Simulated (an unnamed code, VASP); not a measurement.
# GaP: VASP beside the unnamed code

One calculation is typed for both programs; each brings its own data sets and cutoff. How far apart do they land? The cell comes out of the VASP series on this material, whose earlier steps may have relaxed, scaled or displaced it; both programs get it as it stands.

Program: the unnamed code. Level of theory: plane waves, with VASP 6.6.1 beside it; relaxation of cell and atoms at PBE. Results are calculated unless marked as measured.

### 1. The structure

The structure is hexagonal, space group P6_3mc (No. 186). Conventional cell: a = 3.880 Å, b = 3.880 Å, c = 6.393 Å, α = 90.00°, β = 90.00°, γ = 120.00°. Nearest to Ga lie 4 P at 2.38 to 2.39 Å. Nearest to P lie 4 Ga at 2.38 to 2.39 Å. Farther neighbours are not listed.

As a file:

```cif
data_structure
_symmetry_space_group_name_H-M 'P 1'
_symmetry_Int_Tables_number 1
_cell_length_a 3.8796
_cell_length_b 3.8796
_cell_length_c 6.3933
_cell_angle_alpha 90.000
_cell_angle_beta 90.000
_cell_angle_gamma 120.000
_cell_volume 83.34
loop_
_atom_site_label
_atom_site_type_symbol
_atom_site_fract_x
_atom_site_fract_y
_atom_site_fract_z
_atom_site_occupancy
Ga1 Ga 0.33333 0.66667 0.99998 1
Ga2 Ga 0.66667 0.33333 0.49998 1
P3 P 0.33333 0.66667 0.37402 1
P4 P 0.66667 0.33333 0.87402 1
```

### 2. The unnamed code: relaxation of cell and atoms, PBE

The unnamed code runs on its default PAW (the set named soft_2) files.

The relaxed volume is the usual yardstick between codes: its relative difference is about their pressure difference at one cell divided by the bulk modulus.

input.yaml reads:

```yaml
crystal:
  lattice:
    - [3.8795956763, 0.0, 0.0]
    - [-1.9397978382, 3.3598284122, 0.0]
    - [0.0, 0.0, 6.3933044118]
  atoms:
    - { symbol: Ga, position: [0.3333333333, 0.6666666667, 0.9999799821] }
    - { symbol: Ga, position: [0.6666666667, 0.3333333333, 0.4999799821] }
    - { symbol: P, position: [0.3333333333, 0.6666666667, 0.3740200179] }
    - { symbol: P, position: [0.6666666667, 0.3333333333, 0.8740200179] }
hamiltonian:
  xc: pbe
  pseudopotentials: { kind: paw }
kpoints:
  mp_grid: { grid: [10, 10, 6] }
scf:
  occupations: { method: gaussian, width: 0.03 }
relax:
  f_tol: 0.01
  max_steps: 60
  cell: { stress_tol: 0.05 }
output:
  forces: true
  stress: true
```

On the command line:

```bash
$ dft run input.yaml --threads 4 --pin off --max-ram 9216MiB --backend cpu --events-out ev --progress --plain --runs-dir out
```

Numbers of over 12 decimals in the logs are rounded to 6 here.

What it wrote:

```text
Engine: dft, aarch64-unknown-linux-gnu
Pseudopotentials: kind: paw
Pseudopotential: Ga, paw, valence charge 13, recommended cutoff 420 eV (normal), Ga.paw
Pseudopotential: P, paw, valence charge 5, recommended cutoff 420 eV (normal), P.paw
Functional definition: PBE
  parameter kappa = 0.804
  parameter beta = 0.066725
  exchange = pbe_x(kappa = kappa, mu = beta*pi^2/3)
  correlation = pbe_c(beta = beta)
Crystal: 4 atoms, lattice volume = 83.335 Å³
Basis set: ecut = 420 eV, 1665 PW (Γ), exchange–correlation on 54×54×90 points (8 copies of the dense FFT grid, shifted against one another)
Bands: 22, of which v1, the nominal top of the filled ones, is band 18 counted from 1 (17 counted from 0)
Symmetry: 12 space group operations
Space group: P63mc (ITA 186), of the structure as read, at distance tolerance 4.4e-5 Å
k-points: 56 of 600 (time reversal used)
Non-local potential: Ga, projectors of the file, l = 0: 2, l = 1: 2, l = 2: 3, l = 3: 1
Non-local potential: P, projectors of the file, l = 0: 2, l = 1: 2, l = 2: 2
PAW form: soft (Blöchl's): semilocal exchange-correlation on the pseudo side does not see the compensation charge
PAW one-centre angular grid: Ga, 590 points (default); XC on 64 Gauss nodes
PAW one-centre angular grid: P, 110 points (default); XC on 64 Gauss nodes
Initial density: superposition of atomic densities (neutral atoms: chi_scale 0, normalization atom), corrected by the library's trained network
Initial wavefunctions: pseudopotential atomic-orbital guess
Functional: x = pbe(κ = 0.804, μ = 0.219515), c = pbe(β = 0.066725)
SCF iter   1: F=—  HF=-9079.084923 eV  |F-HF|=—  |Δ(HF+E_count)|=         —  Δρ=1.43e-3  dr2=2.56e-3  ethr=1.77e-3  ⟨swp⟩=6.3  Hψ=6246  notcnv=0
preconditioner: auto → Resta (q_TF=auto, 2.372 Å⁻¹)  ε∞=4.1  [insulator: Δε(μ)=1.282 eV  Ē_g=13.814 eV  σ=0.030 eV  W_gap=1.00  n_scr=22 (ndim 8)  ℏωp=24.4 eV  f_vac=0.026  D(μ)=0.00/eV (n_scr^D=0)  ε∞_Penn≈4.1]
SCF iter   2: F=—  HF=-9079.081862 eV  |F-HF|=—  |Δ(HF+E_count)|=   3.06e-3  Δρ=9.10e-4  dr2=5.74e-4  ethr=7.11e-6  ⟨swp⟩=2.8  Hψ=2891  notcnv=0
SCF iter   3: F=—  HF=-9079.081743 eV  |F-HF|=—  |Δ(HF+E_count)|=   1.19e-4  Δρ=3.65e-4  dr2=1.67e-4  ethr=1.59e-6  ⟨swp⟩=2.0  Hψ=1805  notcnv=0
SCF iter   4: F=—  HF=-9079.081803 eV  |F-HF|=—  |Δ(HF+E_count)|=   6.02e-5  Δρ=1.95e-4  dr2=5.09e-5  ethr=4.63e-7  ⟨swp⟩=2.1  Hψ=1447  notcnv=0
SCF iter   5: F=—  HF=-9079.081836 eV  |F-HF|=—  |Δ(HF+E_count)|=   3.27e-5  Δρ=7.62e-5  dr2=5.36e-6  ethr=1.41e-7  ⟨swp⟩=2.0  Hψ=1691  notcnv=0
SCF iter   6: F=—  HF=-9079.081839 eV  |F-HF|=—  |Δ(HF+E_count)|=   3.23e-6  Δρ=8.56e-6  dr2=1.09e-7  ethr=1.49e-8  ⟨swp⟩=3.0  Hψ=2470  notcnv=0
SCF iter   7: F=-9079.081839 eV  HF=-9079.081839 eV  |F-HF|=6.59e-9  |Δ(HF+E_count)|=   7.57e-8  Δρ=1.49e-6  dr2=2.57e-9  ethr=2.78e-10  ⟨swp⟩=4.9  Hψ=4665  notcnv=0
SCF 1 converged in 7 iterations: F = -9079.081839 eV  dr2 = 2.57e-9
  greatest PAW one-centre occupation: 0.994 electrons in one spin orbital (limit 2), on the Ga atom at site 1 (counted from 0), in its partial waves of l = 2
relax step   1: F+E_penalty+E_count = -9079.08183893 eV  Δ(F+E_penalty+E_count) = +0.000e0 eV  max|allowed force component| = 1.282e-3 eV/Å  Δτ_max = 0.0000 Å  P = +0.108 GPa  Ω = 83.335 Å³  (7 SCF iters, dr2 threshold 1.00e-7 eV, accepted)
[...]
relax step   2: F+E_penalty+E_count = -9079.08185564 eV  Δ(F+E_penalty+E_count) = -1.671e-5 eV  max|allowed force component| = 1.448e-5 eV/Å  Δτ_max = 0.0002 Å  P = +0.030 GPa  Ω = 83.420 Å³  energy of the carried Pulay correction = -2.032e-5 eV  (4 SCF iters, dr2 threshold 3.06e-8 eV, accepted)
[...]
relax step   3: F+E_penalty+E_count = -9079.08187037 eV  Δ(F+E_penalty+E_count) = -1.473e-5 eV  max|allowed force component| = 8.962e-6 eV/Å  Δτ_max = 0.0000 Å  P = +0.031 GPa  Ω = 83.420 Å³  stress off target by 3.62e-2 GPa  SCF on the basis re-selected at this cell (its energy is not comparable with the rows above)  (6 SCF iters)
basis re-selected at this cell: Δ(F+E_penalty+E_count) = -1.473e-5 eV, ΔP = +0.000 GPa vs the last step (what re-selecting the basis moved, of the pressure what is left beyond the Pulay correction that the steps carried, after the strain that the cell walked since its last selection, with what the two solves' SCF thresholds leave and, on support functions, any second-order correction that the steps lacked; it is no m [...]
SCF converged after 6 iterations
Free energy (F): -9079.081870 eV
Harris-Foulkes:  -9079.081870 eV  (|F-HF|=0.00e0)
Internal energy: -9079.081870 eV  (E = F + TS)
E sigma→0 (E₀):  -9079.081870 eV
Fermi energy:    7.449127 eV
--- Per-component energies (eV) ---
  E_band       = -127.458508
  E_kinetic    = 370.814213
  E_local      = -4445.900664  (includes V_loc(G=0)·N_el)
  E_nonlocal   = 917.741224
  E_hartree    = 2052.811005
  E_xc         = -260.608174
  E_vxc        = -236.808804  (∫ρ·V_xc dr)
  E_paw        = -5117.229415  (= ΣΔE_a)
  E_vpaw       = -838.926212  (= ΣTr[D̂ρ^β])
  E_aug_tail   = -0.000209  (compensation charges beyond the density's cutoff)
  E_ewald      = -2596.709850
  E_smearing   = -0.000000  (= −TS)
  E_closure    = -0.000000  (closes the sum)
  Σ components = -9079.081870   (vs F -9079.081870, Δ=0.00e0)
--- Forces (eV/Å), atoms counted from 1 ---
  atom   1  Ga    -0.00000000    -0.00000000     0.00000902
  atom   2  Ga     0.00000000     0.00000000     0.00000902
  atom   3  P     -0.00000000    -0.00000000    -0.00000891
  atom   4  P      0.00000000     0.00000000    -0.00000891
  max |Σ_I F_I| component: 2.19e-7 eV/Å
--- Stress (GPa, compression-positive) ---
        0.027985       0.000000      -0.000000
        0.000000       0.027985      -0.000000
       -0.000000      -0.000000       0.036202
  P = ⅓ Tr σ = 0.0307 GPa (0.307 kbar)
--- Relaxed structure (2 steps of the walk, 2 accepted, 1 SCFs on fresh bases) ---
  F+E_penalty+E_count = -9079.08187037 eV   max|allowed force component| = 8.962e-6 eV/Å   (the final SCF, on the basis selected at the relaxed cell)
  cell:  # Å, volume = 83.4200 Å³
    - [3.881128, 2.887880405921596e-11, 0]
    - [-1.940564, 3.361155, 0]
    - [0, 0, 6.394753]
  atoms:
    - { symbol: Ga, position: [0.333333, 0.666667, 0.999956] }
    - { symbol: Ga, position: [0.666667, 0.333333, 0.499956] }
    - { symbol: P, position: [0.333333, 0.666667, 0.374044] }
    - { symbol: P, position: [0.666667, 0.333333, 0.874044] }
```

It took 6.7 s on 4 threads of Arm Neoverse V1, shared host; peak memory 0.4 GiB; 25 s of CPU time.

### 3. VASP: relaxation of cell and atoms, PBE

The same cell, functional, mesh and smearing now go to VASP, with its own data sets and cutoff.

Lines of VASP's logs that name or quote its potential files are left out.

INCAR reads:

```
SYSTEM = GaP
PREC = Accurate
ENCUT = 450
EDIFF = 1E-07
NELM = 100
ISMEAR = 0
SIGMA = 0.03
LREAL = .FALSE.
ALGO = Normal
GGA = PE
NBANDS = 24
LORBIT = 11
LWAVE = .FALSE.
LCHARG = .FALSE.
KPAR = 8
IBRION = 2
NSW = 50
ISIF = 3
EDIFFG = -0.002
```

POSCAR reads:

```
GaP
1.0
    3.8795956763      0.0000000000      0.0000000000
   -1.9397978382      3.3598284122      0.0000000000
    0.0000000000      0.0000000000      6.3933044118
Ga P
2 2
Direct
    0.3333333333      0.6666666667      0.9999799821
    0.6666666667      0.3333333333      0.4999799821
    0.3333333333      0.6666666667      0.3740200179
    0.6666666667      0.3333333333      0.8740200179
```

KPOINTS reads:

```
Automatic mesh
0
Gamma
10 10 6
0 0 0
```

The projector-augmented-wave data sets are Ga_d and P (PBE family, release 64).

On the command line:

```bash
$ mpirun -np 8 vasp_std
```

What it wrote:

```text
[banner, memory and clock lines left out]
running    8 mpi-ranks, on    1 nodes
 distrk:  each k-point on    1 cores,    8 groups
 distr:  one band on    1 cores,    1 groups

 POSCAR found type information on POSCAR GaP
 POSCAR found :  2 types and       4 ions
|                                                                             |
|           W    W    AA    RRRRR   N    N  II  N    N   GGGG   !!!           |
|           W    W   A  A   R    R  NN   N  II  NN   N  G    G  !!!           |
|           W    W  A    A  R    R  N N  N  II  N N  N  G       !!!           |
|           W WW W  AAAAAA  RRRRR   N  N N  II  N  N N  G  GGG   !            |
|           WW  WW  A    A  R   R   N   NN  II  N   NN  G    G                |
|           W    W  A    A  R    R  N    N  II  N    N   GGGG   !!!           |
|                                                                             |
|     For optimal performance we recommend to set                             |
|       NCORE = 2 up to number-of-cores-per-socket                            |
|     NCORE specifies how many cores store one orbital (NPAR=cpu/NCORE).      |
|     This setting can greatly improve the performance of VASP for DFT.       |
|     The default, NCORE=1 might be grossly inefficient on modern             |
|     multi-core architectures or massively parallel machines. Do your        |
|     Unfortunately you need to use the default for GW and RPA                |
|     calculations (for HF NCORE is supported but not extensively tested      |
|     yet).                                                                   |
|                                                                             |

 LDA part: xc-table for (Slater+PW92), standard interpolation
 POSCAR, INCAR and KPOINTS ok, starting setup
 FFT: planning ... GRIDC
 FFT: planning ... GRID_SOFT
 FFT: planning ... GRID
 WAVECAR not read
 entering main loop
       N       E                     dE             d eps       ncg     rms          rms(c)
DAV:   1     0.227804349071E+03    0.22780E+03   -0.16135E+04  2696   0.202E+03
DAV:   2     0.530673863237E+01   -0.22250E+03   -0.21638E+03  2992   0.439E+02
DAV:   3    -0.180936597858E+02   -0.23400E+02   -0.23175E+02  3328   0.116E+02
DAV:   4    -0.187314461213E+02   -0.63779E+00   -0.63736E+00  3400   0.214E+01
DAV:   5    -0.187463174607E+02   -0.14871E-01   -0.14869E-01  3544   0.281E+00    0.584E+00
DAV:   6    -0.182561013548E+02    0.49022E+00   -0.10095E+00  3776   0.134E+01    0.359E+00
DAV:   7    -0.182111418304E+02    0.44960E-01   -0.40378E-01  3344   0.325E+00    0.150E+00
DAV:   8    -0.182122638266E+02   -0.11220E-02   -0.70627E-02  3424   0.348E+00    0.174E-01
DAV:   9    -0.182115306582E+02    0.73317E-03   -0.10553E-02  3568   0.186E+00    0.625E-02
DAV:  10    -0.182117537683E+02   -0.22311E-03   -0.11104E-03  3408   0.300E-01    0.334E-02
DAV:  11    -0.182119248357E+02   -0.17107E-03   -0.29384E-04  3440   0.943E-02    0.268E-02
DAV:  12    -0.182119265596E+02   -0.17240E-05   -0.11050E-05  3808   0.435E-02    0.148E-02
DAV:  13    -0.182119257476E+02    0.81205E-06   -0.10608E-05  3744   0.373E-02    0.342E-03
DAV:  14    -0.182119260981E+02   -0.35053E-06   -0.10089E-06  3216   0.586E-03    0.319E-03
DAV:  15    -0.182119260516E+02    0.46465E-07   -0.58234E-08  2136   0.317E-03
   1 F= -.18211926E+02 E0= -.18211926E+02  d E =-.182119E+02
[...]
2 F= -.18211926E+02 E0= -.18211926E+02  d E =-.363598E-07
[...]
3 F= -.18211927E+02 E0= -.18211927E+02  d E =-.143735E-05
[...]
4 F= -.18211927E+02 E0= -.18211927E+02  d E =-.113384E-05
 curvature:  -0.10 expect dE=-0.449E-06 dE for cont linesearch -0.383E-06
 ZBRENT: bisectioning
 opt :   0.6124  next Energy=   -18.211928 (dE=-0.203E-05)
 bond charge predicted
       N       E                     dE             d eps       ncg     rms          rms(c)
DAV:   1    -0.182119293266E+02   -0.20551E-05   -0.28790E-05  3544   0.845E-02    0.843E-03
DAV:   2    -0.182119277668E+02    0.15598E-05   -0.39282E-06  3608   0.340E-02    0.398E-03
DAV:   3    -0.182119274079E+02    0.35892E-06   -0.67164E-07  3184   0.124E-02    0.744E-04
DAV:   4    -0.182119274411E+02   -0.33173E-07   -0.10735E-07  1408   0.382E-03
   5 F= -.18211927E+02 E0= -.18211927E+02  d E =-.138946E-05
 curvature:  -0.23 expect dE=-0.175E-06 dE for cont linesearch -0.137E-06
 trial: gam=-0.17574 g(F)=  0.280E-06 g(S)=  0.492E-06 ort = 0.227E-05 (trialstep = 0.922E+00)
 search vector abs. value=  0.237E-06
 reached required accuracy - stopping structural energy minimisation
```

From OUTCAR (step 3):

```text
ion  position               nearest neighbor table
   1  0.333  0.667  1.000-   4 2.38   4 2.38   4 2.38   3 2.39
   2  0.667  0.333  0.500-   3 2.38   3 2.38   3 2.38   4 2.39
   3  0.333  0.667  0.374-   2 2.38   2 2.38   2 2.38   1 2.39
   4  0.667  0.333  0.874-   1 2.38   1 2.38   1 2.38   2 2.39

  LATTYP: Found a hexagonal cell.
 ALAT       =     3.8795956763
 C/A-ratio  =     1.6479305952

 Subroutine GETGRP returns: Found 12 space group operations
 (whereof  6 operations were pure point group operations)

The static configuration has the point symmetry C_3v.
 The point group associated with its full space group is C_6v.

 Found     56 irreducible k-points:

   k-points           NKPTS =     56   k-points in BZ     NKDIM =     56   number of bands    NBANDS=     24

   dimension x,y,z NGX =    28 NGY =   28 NGZ =   48
   dimension x,y,z NGXF=    56 NGYF=   56 NGZF=   96

   ENCUT  =  450.0 eV  33.07 Ry    5.75 a.u.   6.71  6.71 11.06*2*pi/ulx,y,z

   NELECT =      36.0000    total number of electrons

 k-points in reciprocal lattice and weights: Automatic mesh
   0.00000000  0.00000000  0.00000000       0.002
   0.10000000  0.00000000  0.00000000       0.010
   0.20000000  0.00000000  0.00000000       0.010
   0.30000000  0.00000000  0.00000000       0.010
   0.40000000  0.00000000  0.00000000       0.010
   0.50000000  0.00000000  0.00000000       0.005
   0.10000000  0.10000000  0.00000000       0.010
   0.20000000  0.10000000  0.00000000       0.020
   0.30000000  0.10000000  0.00000000       0.020
[...]
0.40000000  0.20000000  0.50000000       0.010
   0.30000000  0.30000000  0.50000000       0.010

 average (electrostatic) potential at core
       1 -65.6549       2 -65.6549       3 -83.6767       4 -83.6767

 E-fermi :   4.5862

 k-point     1 :       0.0000    0.0000    0.0000
  band No.  band energies     occupation
    ...
     14       3.2579      2.00000
     15       3.2579      2.00000
     16       4.2828      2.00000
     17       4.4519      2.00000
     18       4.4519      2.00000
     19       5.7375      0.00000
     20       6.0505      0.00000
     21       8.1170      0.00000
     22       8.1170      0.00000
     23       8.4789      0.00000
    ...

 k-point     2 :       0.1000    0.0000    0.0000
  band No.  band energies     occupation
    ...
     14       2.4256      2.00000
     15       3.0548      2.00000
     16       3.5115      2.00000
     17       4.1571      2.00000
     18       4.3202      2.00000
     19       6.4108      0.00000
     20       6.6764      0.00000
     21       8.0320      0.00000
     22       8.3611      0.00000
     23       8.7421      0.00000
    ...

 k-point     3 :       0.2000    0.0000    0.0000
  band No.  band energies     occupation
    ...
     14       1.1485      2.00000
     15       2.0492      2.00000
     16       2.6208      2.00000
     17       3.7533      2.00000
     18       3.9928      2.00000
     19       6.5974      0.00000
     20       7.2657      0.00000
     21       8.6973      0.00000
     22       8.8562      0.00000
     23       8.8573      0.00000
    ...

  Total        0.0043264      0.0043264      0.0018306     -0.0000000      0.0000000     -0.0000000
  in kB        0.0831498      0.0831498      0.0351836     -0.0000000      0.0000000     -0.0000000
  external PRESSURE =       0.0671611 kB  Pullay stress =       0.0000000 kB

  energy-cutoff  :      450.00
  volume of cell :       83.36
      direct lattice vectors                 reciprocal lattice vectors
     3.880047190 -0.000000000  0.000000000     0.257728824  0.148799806  0.000000000
    -1.940023595  3.360219434 -0.000000000     0.000000000  0.297599612  0.000000000
     0.000000000  0.000000000  6.393934953    -0.000000000 -0.000000000  0.156398213

 POSITION                                       TOTAL-FORCE (eV/Angst)
 -----------------------------------------------------------------------------------
     -0.00000      2.24015      6.39376        -0.000000      0.000000     -0.001205
      1.94002      1.12007      3.19680         0.000000     -0.000000     -0.001205
     -0.00000      2.24015      2.39150         0.000000      0.000000      0.001205
      1.94002      1.12007      5.58847        -0.000000      0.000000      0.001205
 -----------------------------------------------------------------------------------
    total drift:                               -0.000000     -0.000000     -0.001263

  FREE ENERGIE OF THE ION-ELECTRON SYSTEM (eV)
  ---------------------------------------------------
  free  energy   TOTEN  =       -18.2119274411 eV

  energy  without entropy=      -18.2119274411  energy(sigma->0) =      -18.21192744

 reached required accuracy - stopping structural energy minimisation

 total charge
# of ion       s       p       d       tot
------------------------------------------
    1        0.859   0.816  10.007  11.681
    2        0.859   0.816  10.007  11.681
    3        1.022   1.508   0.000   2.530
    4        1.022   1.508   0.000   2.530
--------------------------------------------------
tot          3.761   4.648  20.013  28.422

[... 3 further parts left out ...]
```

CONTCAR:

```
GaP
   1.00000000000000
     3.8800471896806772   -0.0000000000000067    0.0000000000000000
    -1.9400235948903501    3.3602194342578575   -0.0000000000000000
     0.0000000000000000    0.0000000000000000    6.3939349527441456
  Ga              P
     2     2
Direct
     0.3333333332999970    0.6666666667000030    0.9999733688444913
     0.6666666667000030    0.3333333332999970    0.4999733688444913
     0.3333333332999970    0.6666666667000030    0.3740266311555110
     0.6666666667000030    0.3333333332999970    0.8740266311555110
```

### 4. Side by side

Known differences besides the PAW data sets themselves: both relaxations stop at a tolerance, which leaves soft axes loose, and VASP keeps its plane-wave basis; the cutoff is 420 eV in the unnamed code and 450 eV in VASP; VASP leaves aspherical gradient terms in its spheres out (LASPH is not set), the unnamed code keeps them; the unnamed code adds a Pulay correction to the stress that steers its cell, VASP none. Total energies have different zeros and are not compared.

The two programs side by side:

| quantity | unnamed code | VASP | difference |
| --- | --- | --- | --- |
| volume (Å³) | 83.42 | 83.36 | +0.07 % |
| edge a after relaxation, in the typed setting (Å) | 3.881 | 3.880 | +0.03 % |
| edge c after relaxation, in the typed setting (Å) | 6.395 | 6.394 | +0.01 % |

The walks stopped with 0.03 GPa left in the unnamed code and 0.01 GPa in VASP; each walk ends within a tolerance, so the volume difference is uncertain by about these residues over the bulk modulus, most in soft cells.

### 5. What came out

```json
{
 "difference in volume (relaxation of cell and atoms, PBE)": "0.068 %"
}
```

**Reading.** The difference in volume is 0.068 % (relaxation of cell and atoms, PBE), within the 1.2 % picked in this series as the mark of a large difference, as far as the stopping tolerances let one tell. Differences of this kind measure data sets and numerical settings, not the functional's error against experiment.

[Lines on the potential files, build, host, timing and source positions are cut from VASP's logs without a mark.]

[Logs are printed without paths, hosts, clocks, repeated set-up lines and the standing remarks that a program may print on its own settings, such as how far it seeks lower states.]

[Hosts, paths, dates, database ids (printed as entryN), source tags and the programs' standing remarks are cut or masked in the printed files.]
